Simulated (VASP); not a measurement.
# DySb (Fm-3m) in VASP: single point with r2SCAN

Aim: the single point of DySb with r2SCAN.

Program: VASP 6.6.1. These are calculated values, not measurements. Logs are shortened: lines on timing, memory, paths and dates and some standing lists are left out, and cuts for length are marked.

## (1) The structure

It takes space group Fm-3m (No. 225, cubic). Conventional cell: a = 6.190 Å, b = 6.190 Å, c = 6.190 Å, α = 90.00°, β = 90.00°, γ = 90.00°. Around Dy (site symmetry m-3m) lie 6 Sb at 3.10 Å. Sb (site symmetry m-3m) has 6 Dy at 3.10 Å as nearest neighbours.

The cell is a database's computed one.

## (2) Single point, r2SCAN, collinear spin, typed start

POSCAR reads:

```
DySb
1.0
    0.0000000000      3.0952368718      3.0952368718
    3.0952368718      0.0000000000      3.0952368718
    3.0952368718      3.0952368718      0.0000000000
Dy Sb
1 1
Direct
    0.0000000000      0.0000000000      0.0000000000
    0.5000000000      0.5000000000      0.5000000000
```

INCAR.step1 reads:

```
ALGO = Normal
EDIFF = 1E-4
ENCUT = 520
GGA = PE
ISMEAR = -1
ISPIN = 2
LASPH = True
LCHARG = False
LMAXMIX = 6
LREAL = False
LWAVE = True
MAGMOM = 5 0
NBANDS = 24
NELM = 150
PREC = Accurate
SIGMA = 0.05
```

INCAR.step2 reads:

```
ALGO = Normal
EDIFF = 1E-7
ENCUT = 520
ISIF = 2
ISMEAR = -1
ISPIN = 2
ISTART = 1
LASPH = True
LCHARG = False
LMAXMIX = 6
LMIXTAU = True
LORBIT = 11
LREAL = False
LWAVE = False
MAGMOM = 5 0
METAGGA = R2SCAN
NBANDS = 24
NELM = 150
PREC = Accurate
SIGMA = 0.05
```

KPOINTS reads:

```
k-points
0
Gamma
  9 9 9
```

Potentials or basis: VASP PAW PBE potentials, release 64 (Dy, Sb).

On the command line:

```
$ cat potpaw_PBE.64/Dy/POTCAR potpaw_PBE.64/Sb/POTCAR > POTCAR
$ cp INCAR.step1 INCAR
$ mpirun -np 1 vasp_std > vasp.out
$ cp INCAR.step2 INCAR
$ mpirun -np 1 vasp_std > vasp.out
```

OUTCAR:

```text
EDIFF = 1E-7
   ENCUT = 520
   ISIF = 2
   ISMEAR = -1
   ISPIN = 2
   ISTART = 1
   LASPH = True
   LORBIT = 11
   LREAL = False
   METAGGA = R2SCAN
   NELM = 150
   PREC = Accurate

 ion  position               nearest neighbor table
   1  0.000  0.000  0.000-   2 3.10   2 3.10   2 3.10   2 3.10   2 3.10   2 3.10
   2  0.500  0.500  0.500-   1 3.10   1 3.10   1 3.10   1 3.10   1 3.10   1 3.10

  LATTYP: Found a face centered cubic cell.
 ALAT       =     6.1904737436

  Lattice vectors:

 A1 = (   0.0000000000,   3.0952368718,   3.0952368718)
 A2 = (   3.0952368718,   0.0000000000,   3.0952368718)
 A3 = (   3.0952368718,   3.0952368718,   0.0000000000)

Analysis of symmetry for initial positions (statically):
=====================================================================
 Subroutine PRICEL returns:
 Original cell was already a primitive cell.

 Routine SETGRP: Setting up the symmetry group for a
 face centered cubic supercell.

 Subroutine GETGRP returns: Found 48 space group operations
 (whereof 48 operations were pure point group operations)
 out of a pool of 48 trial point group operations.

The static configuration has the point symmetry O_h .

Analysis of symmetry for dynamics (positions and initial velocities):
=====================================================================
 Subroutine PRICEL returns:
 Original cell was already a primitive cell.

 Routine SETGRP: Setting up the symmetry group for a
 face centered cubic supercell.

 Subroutine GETGRP returns: Found 48 space group operations
 (whereof 48 operations were pure point group operations)
 out of a pool of 48 trial point group operations.

The dynamic configuration has the point symmetry O_h .

Analysis of structural, dynamic, and magnetic symmetry:
=====================================================================
 Subroutine PRICEL returns:
 Original cell was already a primitive cell.

 Routine SETGRP: Setting up the symmetry group for a
 face centered cubic supercell.

 Subroutine GETGRP returns: Found 48 space group operations
 (whereof 48 operations were pure point group operations)
 out of a pool of 48 trial point group operations.

The overall configuration has the point symmetry O_h .

 Subroutine INISYM returns: Found 48 space group operations
 (whereof 48 operations are pure point group operations),
 and found     1 'primitive' translations

----------------------------------------------------------------------------------------

                                     Primitive cell

  volume of cell :      59.3078

  direct lattice vectors                    reciprocal lattice vectors
     0.000000000  3.095236872  3.095236872    -0.161538525  0.161538525  0.161538525
     3.095236872  0.000000000  3.095236872     0.161538525 -0.161538525  0.161538525
     3.095236872  3.095236872  0.000000000     0.161538525  0.161538525 -0.161538525

  length of vectors
     4.377325963  4.377325963  4.377325963     0.279792933  0.279792933  0.279792933

  position of ions in fractional coordinates (direct lattice)
     0.000000000  0.000000000  0.000000000
     0.500000000  0.500000000  0.500000000

  ion indices of the primitive-cell ions
   primitive index   ion index
                 1           1
                 2           2

----------------------------------------------------------------------------------------

 KPOINTS: k-points

Automatic generation of k-mesh.
 Grid dimensions read from file:
 generate k-points for:    9    9    9

 Generating k-lattice:

  Cartesian coordinates                     Fractional coordinates (reciprocal lattice)
    -0.017948725  0.017948725  0.017948725     0.111111111  0.000000000  0.000000000
     0.017948725 -0.017948725  0.017948725     0.000000000  0.111111111  0.000000000
     0.017948725  0.017948725 -0.017948725     0.000000000  0.000000000  0.111111111

  Length of vectors
     0.031088104  0.031088104  0.031088104

  Shift w.r.t. Gamma in fractional coordinates (k-lattice)
     0.000000000  0.000000000  0.000000000

 Subroutine IBZKPT returns following result:
 ===========================================

 Found     35 irreducible k-points:

 Following reciprocal coordinates:
            Coordinates               Weight
  0.000000  0.000000  0.000000      1.000000
  0.111111  0.000000  0.000000      8.000000
  0.222222  0.000000  0.000000      8.000000
  0.333333  0.000000  0.000000      8.000000
  0.444444  0.000000  0.000000      8.000000
  0.111111  0.111111  0.000000      6.000000
[... 16 lines left out ...]
 -0.333333  0.333333  0.000000     12.000000
  0.444444  0.444444  0.000000      6.000000
 [... further k-points ...]
   k-points           NKPTS =     35   k-points in BZ     NKDIM =     35   number of bands    NBANDS=     24
   number of dos      NEDOS =    301   number of ions     NIONS =      2
   total plane-waves  NPLWV =  46656
   dimension x,y,z NGX =    36 NGY =   36 NGZ =   36
   dimension x,y,z NGXF=    72 NGYF=   72 NGZF=   72
   ions per type =               1   1
   NGX,Y,Z   is equivalent  to a cutoff of  13.67, 13.67, 13.67 a.u.
   NGXF,Y,Z  is equivalent  to a cutoff of  27.34, 27.34, 27.34 a.u.
 SYSTEM =  unknown system
   PREC   = accura    normal or accurate (medium, high low for compatibility)
   ISTART =      1    job   : 0-new  1-cont  2-samecut
   ICHARG =      0    charge: 1-file 2-atom 10-const
   ISPIN  =      2    spin polarized calculation?
   LNONCOLLINEAR =      F non collinear calculations
   LSORBIT =      F    spin-orbit coupling
   LASPH  =      T    aspherical Exc in radial PAW
   ENCUT  =  520.0 eV  38.22 Ry    6.18 a.u.   8.14  8.14  8.14*2*pi/ulx,y,z
   NELM   =    150;   NELMIN=  2; NELMDL=  0     # of ELM steps
   EDIFF  = 0.1E-06   stopping-criterion for ELM
   LREAL  =      F    real-space projection
   EDIFFG = 0.1E-05   stopping-criterion for IOM
   NSW    =      0    number of steps for IOM
   IBRION =     -1    ionic relax: 0-MD 1-quasi-New 2-CG
   NFREE  =      0    steps in history (QN), initial steepest desc. (CG)
   ISIF   =      2    stress and relaxation
   ISYM   =      2    0-nonsym 1-usesym 2-fastsym
   POTIM  = 0.5000    time-step for ionic-motion
   TEBEG  =    0.0;   TEEND  =   0.0 temperature during run
   PSTRESS=    0.0 pullay stress
   NELECT =      25.0000    total number of electrons
   NUPDOWN=      -1.0000    fix difference up-down
   EMIN   =  10.00;   EMAX   =-10.00  energy-range for DOS
   EFERMI =   0.00;   METHOD = LEGACY
   ISMEAR =    -1;   SIGMA  =   0.05  broadening in eV -4-tet -1-fermi 0-gaus
   EFERMI_NEDOS =   21; number of points for ismear=-14 and -15
   IALGO  =     38    algorithm
   IMIX   =      4    mixing-type and parameters
     AMIX     =   0.40;   BMIX     =  1.00
     AMIX_MAG =   1.60;   BMIX_MAG =  1.00
  volume/ion in A,a.u.               =      29.65       200.11
  Fermi-wavevector in a.u.,A,eV,Ry     =   1.227489  2.319618 20.500296  1.506729
  Thomas-Fermi vector in A             =   2.362450
   LORBIT       =     11    0 simple, 1 ext, 2 COOP (PROOUT), +10 PAW based schemes
   METAGGA = R2SCAN    functional components
   LHFCALC =     F    Hartree Fock is set to
   AEXX    =    0.0000 exact exchange contribution
   IVDW    =     0    specifies the selected vdW correction
   LEPSILON=     F    determine dielectric tensor
   LRPA    =     F    only Hartree local field effects (RPA)
 spin polarized calculation
  energy-cutoff  :      520.00
  volume of cell :       59.31
 maximum number of plane-waves:      1639
 NGX is ok and might be reduce to    36
   NGX = 17   NGY = 17   NGZ = 17

 number of electron      25.0000001 magnetization       4.7721394

 Free energy of the ion-electron system (eV)
  ---------------------------------------------------
  ext. energy  EPLUGINS =         0.00000000
  ---------------------------------------------------
  free energy    TOTEN  =       -66.02471169 eV

  energy without entropy =      -65.95607022  energy(sigma->0) =      -65.99039096

 E-fermi :   4.2300     XC(G=0): -10.5004

 val. band max:        4.2292834461   @ k =   0.4444   0.3333   0.0000
 cond. band min:       4.2396513711   @ k =  -0.3333   0.3333   0.1111
 fundamental gap:      0.0103679250
 Fermi energy:         4.2299895832

 spin component 1

 k-point     1 :       0.0000    0.0000    0.0000
  band No.  band energies     occupation
      1     -44.3187      1.00000
      2     -19.3938      1.00000
      3     -19.3937      1.00000
      4     -19.3937      1.00000
      5      -5.5990      1.00000
      6       0.1620      1.00000
[... 16 lines left out ...]
     23      17.4771      0.00000
     24      17.4771      0.00000

 k-point     2 :       0.1111    0.0000    0.0000
  band No.  band energies     occupation
      1     -44.3183      1.00000
      2     -19.4067      1.00000
      3     -19.3943      1.00000
      4     -19.3942      1.00000
      5      -5.4589      1.00000
      6       0.1598      1.00000
[... 16 lines left out ...]
     23      15.5959      0.00000
     24      16.2890      0.00000

 k-point     3 :       0.2222    0.0000    0.0000
  band No.  band energies     occupation
      1     -44.3174      1.00000
      2     -19.4393      1.00000
      3     -19.3955      1.00000
      4     -19.3954      1.00000
      5      -5.0680      1.00000
      6       0.1549      1.00000
[... 16 lines left out ...]
     23      14.7496      0.00000
     24      14.7516      0.00000
[... 514 lines left out ...]
 k-point    23 :      -0.3333    0.3333    0.0000
  band No.  band energies     occupation
      1     -44.3145      1.00000
      2     -19.4630      1.00000
      3     -19.4556      1.00000
      4     -19.4105      1.00000
      5      -4.0929      1.00000
      6       0.2115      1.00000
[... 16 lines left out ...]
     23      14.0121      0.00000
     24      15.8759      0.00000

 k-point    24 :       0.4444    0.4444    0.0000
  band No.  band energies     occupation
      1     -44.3143      1.00000
      2     -19.4780      1.00000
      3     -19.4283      1.00000
      4     -19.4283      1.00000
      5      -4.3763      1.00000
      6       0.1999      1.00000
[... 16 lines left out ...]
     23      15.9210      0.00000
     24      16.3653      0.00000

 [... further k-points ...]

 spin component 2

 k-point     1 :       0.0000    0.0000    0.0000
  band No.  band energies     occupation
      1     -41.7007      1.00000
      2     -17.6148      1.00000
      3     -17.6130      1.00000
      4     -17.6130      1.00000
      5      -5.5462      1.00000
      6       4.1672      0.77845
[... 16 lines left out ...]
     23      18.0156      0.00000
     24      18.0158      0.00000

 k-point     2 :       0.1111    0.0000    0.0000
  band No.  band energies     occupation
      1     -41.7002      1.00000
      2     -17.6314      1.00000
      3     -17.6147      1.00000
      4     -17.6135      1.00000
      5      -5.4022      1.00000
      6       4.1578      0.80901
[... 16 lines left out ...]
     23      16.1063      0.00000
     24      16.8083      0.00000

 k-point     3 :       0.2222    0.0000    0.0000
  band No.  band energies     occupation
      1     -41.6988      1.00000
      2     -17.6760      1.00000
      3     -17.6163      1.00000
      4     -17.6151      1.00000
      5      -5.0019      1.00000
      6       2.7538      1.00000
[... 16 lines left out ...]
     23      15.1217      0.00000
     24      15.2360      0.00000
[... 514 lines left out ...]
 k-point    23 :      -0.3333    0.3333    0.0000
  band No.  band energies     occupation
      1     -41.6948      1.00000
      2     -17.7069      1.00000
      3     -17.6969      1.00000
      4     -17.6349      1.00000
      5      -4.0480      1.00000
      6       1.5637      1.00000
[... 16 lines left out ...]
     23      14.5377      0.00000
     24      16.1299      0.00000

 k-point    24 :       0.4444    0.4444    0.0000
  band No.  band energies     occupation
      1     -41.6945      1.00000
      2     -17.7269      1.00000
      3     -17.6586      1.00000
      4     -17.6586      1.00000
      5      -4.3554      1.00000
      6       1.8959      1.00000
[... 16 lines left out ...]
     23      16.5323      0.00000
     24      16.5323      0.00000

 [... further k-points ...]

------------------------ aborting loop because EDIFF is reached ----------------------------------------

  FORCE on cell =-STRESS in cart. coord.  units (eV):
  Direction    XX          YY          ZZ          XY          YZ          ZX
  --------------------------------------------------------------------------------------
  -------------------------------------------------------------------------------------
  Total        0.7382710      0.7382710      0.7382710      0.0000000      0.0000000      0.0000000
  in kB       19.9441138     19.9441138     19.9441138      0.0000000      0.0000000      0.0000000
  external PRESSURE =      19.9441138 kB  Pullay stress =       0.0000000 kB

 VOLUME and BASIS-vectors are now :
 -----------------------------------------------------------------------------
  energy-cutoff  :      520.00
  volume of cell :       59.31
      direct lattice vectors                 reciprocal lattice vectors
     0.000000000  3.095236872  3.095236872    -0.161538525  0.161538525  0.161538525
     3.095236872  0.000000000  3.095236872     0.161538525 -0.161538525  0.161538525
     3.095236872  3.095236872  0.000000000     0.161538525  0.161538525 -0.161538525

 POSITION                                       TOTAL-FORCE (eV/Angst)
 -----------------------------------------------------------------------------------
      0.00000      0.00000      0.00000         0.000000      0.000000     -0.000000
      3.09524      3.09524      3.09524        -0.000000     -0.000000      0.000000
 -----------------------------------------------------------------------------------
    total drift:                               -0.000000      0.000000      0.000000

  FREE ENERGIE OF THE ION-ELECTRON SYSTEM (eV)
  ---------------------------------------------------
  free  energy   TOTEN  =       -66.0247116923 eV

  energy  without entropy=      -65.9560702213  energy(sigma->0) =      -65.99039096

 total charge

# of ion       s       p       d       f       tot
--------------------------------------------------
    1        2.082   5.837   0.496   9.215  17.630
    2        1.104   1.476   0.012   0.000   2.592
--------------------------------------------------
tot          3.186   7.313   0.508   9.215  20.222

 magnetization (x)

# of ion       s       p       d       f       tot
--------------------------------------------------
    1        0.004  -0.095   0.038   4.683   4.632
    2       -0.006  -0.013   0.000   0.000  -0.018
--------------------------------------------------
tot         -0.001  -0.107   0.039   4.683   4.614
```

Run time: 8.2 min. Hardware: 1 thread of Intel Xeon Platinum 8559C (Emerald Rapids), shared host; peak memory 0.32 GiB.

Results:

```yaml
Free_energy: -66.0247 eV
Pressure: 2.0 GPa
Band_gap_on_the_k_mesh: none (metal or under the smearing width)
Net_moment: 4.77 μB per cell
Site_moments: Dy +4.63; Sb -0.02 μB
Valence_electrons_inside_the_program's_atomic_spheres: Dy 17.63; Sb 2.59
```

Levels at points of the mesh, in eV from the Fermi level:
Spin up:
| k point | band 12 | band 13 | band 14 | band 15 | band 16 | band 17 | band 18 | band 19 |
| --- | --- | --- | --- | --- | --- | --- | --- | --- |
| (0.00, 0.00, 0.00) | -3.05 | 1.34 | 1.34 | 1.34 | 2.06 | 2.06 | 2.06 | 2.63 |
Spin down:
```tsv
k point	band 8	band 9	band 10	band 11	band 12	band 13
(0.00, 0.00, 0.00)	-0.06	0.70	0.71	0.71	2.42	2.42
```

Caveat: the magnetic or orbital state may not be the lowest; the PAW data sets were made with another functional, which shifts forces and pressure a little; spin-orbit coupling is left out, which moves the levels of the heavy elements; without U or exact exchange the f levels are misplaced, which can shift volumes. The state reached can hang on the start; a lower one may exist.
